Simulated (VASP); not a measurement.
# VMo in VASP: further runs, part 2 of 2

VASP 6.6.1. Earlier steps stand in the parts before.

### Step 5. Single point, PBEsol (uniaxial strain along a: -1.0 %)

Contents of INCAR:

```
  PREC = Accurate
  ENCUT = 520
  EDIFF = 1E-6
  ISMEAR = 0
  SIGMA = 0.1
  LREAL = F
  LASPH = T
  NELM = 100
  ALGO = Fast
  ISIF = 2
  LWAVE = F
  LCHARG = F
  GGA = PS
  NBANDS = 35
```

Contents of KPOINTS:

```
Automatic mesh
0
Gamma
  14 10 10
```

Contents of POSCAR:

```
VMo
1.0
    3.0213432565      0.0000000000      0.0000000000
    0.0000000000      4.4003981070      0.0000000000
    0.0000000000      0.0000000000      4.2218924848
V Mo
2 2
Direct
    0.5000000000      0.0000000000      0.5000000000
    0.0000000000      0.5000000000      0.5000000000
    0.0000000000      0.0000000000      0.0000000000
    0.5000000000      0.5000000000      0.0000000000
```

Potentials or basis: VASP PAW PBE potentials, release 64 (V_sv, Mo_sv).

Command:

```
> cat potpaw_PBE.64/V_sv/POTCAR potpaw_PBE.64/Mo_sv/POTCAR > POTCAR
> mpirun -np 1 vasp_std > vasp.out
```

OUTCAR:

```text
PREC = Accurate
   ENCUT = 520
   EDIFF = 1E-6
   ISMEAR = 0
   LREAL = F
   LASPH = T
   NELM = 100
   ISIF = 2
   GGA = PS

 ion  position               nearest neighbor table
   1  0.500  0.000  0.500-   3 2.60   3 2.60   3 2.60   3 2.60   2 2.67   2 2.67   2 2.67   2 2.67
                             4 3.05   4 3.05   4 3.05   4 3.05
   2  0.000  0.500  0.500-   4 2.60   4 2.60   4 2.60   4 2.60   1 2.67   1 2.67   1 2.67   1 2.67
                             3 3.05   3 3.05   3 3.05   3 3.05
   3  0.000  0.000  0.000-   1 2.60   1 2.60   1 2.60   1 2.60   4 2.67   4 2.67   4 2.67   4 2.67
[... 1140 lines left out ...]
  --------------------------------------------------------------------------------------
  -------------------------------------------------------------------------------------
  Total        1.2914757      0.2526894      0.1846988      0.0000000      0.0000000     -0.0000000
  in kB       36.8635877      7.2127080      5.2720019      0.0000000      0.0000000     -0.0000000
  external PRESSURE =      16.4494325 kB  Pullay stress =       0.0000000 kB

 VOLUME and BASIS-vectors are now :
 -----------------------------------------------------------------------------
  energy-cutoff  :      520.00
  volume of cell :       56.13
      direct lattice vectors                 reciprocal lattice vectors
     3.021343256  0.000000000  0.000000000     0.330978613  0.000000000  0.000000000
     0.000000000  4.400398107  0.000000000     0.000000000  0.227252166  0.000000000
     0.000000000  0.000000000  4.221892485     0.000000000  0.000000000  0.236860603

 POSITION                                       TOTAL-FORCE (eV/Angst)
 -----------------------------------------------------------------------------------
      1.51067      0.00000      2.11095         0.000000      0.000000      0.000000
      0.00000      2.20020      2.11095        -0.000000      0.000000     -0.000000
      0.00000      0.00000      0.00000        -0.000000     -0.000000     -0.000000
      1.51067      2.20020      0.00000        -0.000000     -0.000000     -0.000000
 -----------------------------------------------------------------------------------
    total drift:                                0.000000     -0.000000     -0.000000

  FREE ENERGIE OF THE ION-ELECTRON SYSTEM (eV)
  ---------------------------------------------------
  free  energy   TOTEN  =       -43.2184476162 eV

  energy  without entropy=      -43.2028119910  energy(sigma->0) =      -43.21062980
```

OSZICAR:

```text
N       E                     dE             d eps       ncg     rms          rms(c)
DAV:   1     0.746892603615E+03    0.74689E+03   -0.31777E+04 20168   0.173E+03
DAV:   2    -0.969287962354E+01   -0.75659E+03   -0.74036E+03 20463   0.566E+02
DAV:   3    -0.472631700538E+02   -0.37570E+02   -0.36023E+02 26281   0.127E+02
DAV:   4    -0.481960122228E+02   -0.93284E+00   -0.92345E+00 23806   0.183E+01
DAV:   5    -0.482109153660E+02   -0.14903E-01   -0.14860E-01 24784   0.252E+00    0.373E+01
RMM:   6    -0.475971484536E+02    0.61377E+00   -0.41073E+01 22713   0.370E+01    0.188E+01
RMM:   7    -0.442414810517E+02    0.33557E+01   -0.12815E+01 20339   0.221E+01    0.112E+01
RMM:   8    -0.431834148628E+02    0.10581E+01   -0.26454E+00 21163   0.103E+01    0.186E+00
RMM:   9    -0.432182665515E+02   -0.34852E-01   -0.54695E-01 26495   0.245E+00    0.195E+00
RMM:  10    -0.432190908312E+02   -0.82428E-03   -0.77699E-02 24790   0.170E+00    0.992E-01
RMM:  11    -0.432187143705E+02    0.37646E-03   -0.28126E-02 28101   0.687E-01    0.388E-01
RMM:  12    -0.432184071758E+02    0.30719E-03   -0.70640E-03 24966   0.446E-01    0.126E-01
RMM:  13    -0.432184250342E+02   -0.17858E-04   -0.12108E-03 27220   0.163E-01    0.338E-02
RMM:  14    -0.432184521015E+02   -0.27067E-04   -0.27362E-04 29223   0.684E-02    0.489E-02
RMM:  15    -0.432184459763E+02    0.61251E-05   -0.96225E-05 24281   0.673E-02    0.166E-02
RMM:  16    -0.432184474490E+02   -0.14726E-05   -0.23167E-05 23155   0.245E-02    0.935E-03
RMM:  17    -0.432184476162E+02   -0.16726E-06   -0.37819E-06 19137   0.102E-02
   1 F= -.43218448E+02 E0= -.43210630E+02  d E =-.156356E-01
```

Run time: 7.4 min. Hardware: 1 thread of Intel Xeon 6975P-C, shared host; peak memory 0.53 GiB.

What came out:

| Item | Value |
| --- | --- |
| Free energy | -43.2184 eV |
| Pressure | 1.6 GPa |
| Band gap on the k mesh | zero (bands 27 and 28 overlap by 3.35 eV) |

Stress tensor (GPa, compression positive):
```
3.69 0.00 0.00
0.00 0.72 0.00
0.00 0.00 0.53
```

Levels at points of the mesh, in eV from the Fermi level:
```csv
k point,band 23,band 24,band 25,band 26,band 27,band 28,band 29,band 30,band 31,band 32
"(0.00, 0.00, 0.00)",-2.20,-0.49,-0.33,0.21,1.52,2.05,2.19,2.30,2.37,2.38
"(0.50, 0.00, 0.00)",-1.73,-1.73,-1.55,-1.55,0.36,0.36,0.44,0.44,1.65,1.65
"(0.00, 0.50, 0.00)",-1.42,-1.42,-0.90,-0.90,0.17,0.17,1.24,1.24,1.94,1.94
"(0.50, 0.50, 0.00)",-1.59,-1.59,-1.02,-1.02,-0.34,-0.34,1.74,1.74,2.07,2.07
"(0.00, 0.00, 0.50)",-1.57,-0.94,-0.41,-0.07,-0.04,0.57,1.11,1.26,1.53,1.61
"(0.50, 0.00, 0.50)",-2.15,-2.15,-1.17,-1.17,-0.62,-0.62,2.10,2.10,2.23,2.23
"(0.00, 0.50, 0.50)",-1.10,-1.10,-0.01,-0.01,0.33,0.33,0.38,0.38,0.63,0.63
"(0.50, 0.50, 0.50)",-1.70,-1.70,1.61,1.61,2.21,2.22,2.37,2.40,2.44,2.44
```

Caveat: the cell differs from its parent crystal (uniaxial strain along a: -1.0 %); the PAW data sets were made with another functional, which shifts forces and pressure a little.

### Step 6. Overview

| cell | further INCAR settings | gap on the mesh (eV) | pressure (GPa) |
| --- | --- | --- | --- |
| a = 3.082, b = 4.433, c = 4.186 Å, 4 atoms | ALGO = Fast; EDIFF = 1e-06; NBANDS = 35 | none | -2.9 |
| a = 3.113, b = 4.477, c = 4.124 Å, 4 atoms | ALGO = Fast; EDIFF = 1e-06; NBANDS = 35 | none | -3.8 |
| a = 3.052, b = 4.389, c = 4.213 Å, angles 90.0, 91.7, 90.0°, 4 atoms | ALGO = Fast; EDIFF = 1e-07; NBANDS = 35 | none | 0.5 |
| a = 3.021, b = 4.400, c = 4.222 Å, 4 atoms | ALGO = Fast; EDIFF = 1e-06; NBANDS = 35 | none | 1.6 |

Alike in all rows: task single point; level PBEsol; potentials or basis VASP PAW PBE potentials, release 64 (V_sv, Mo_sv); no spin polarisation; k mesh 14 × 10 × 10; cutoff (eV) 520; smearing gaussian 0.1 eV.

Caveats: the PAW data sets were made with another functional, which shifts forces and pressure a little; the stress differs along the axes, from -7 to 0 GPa (at least some runs).

Absolute energies hang on the potentials; compare differences alone.
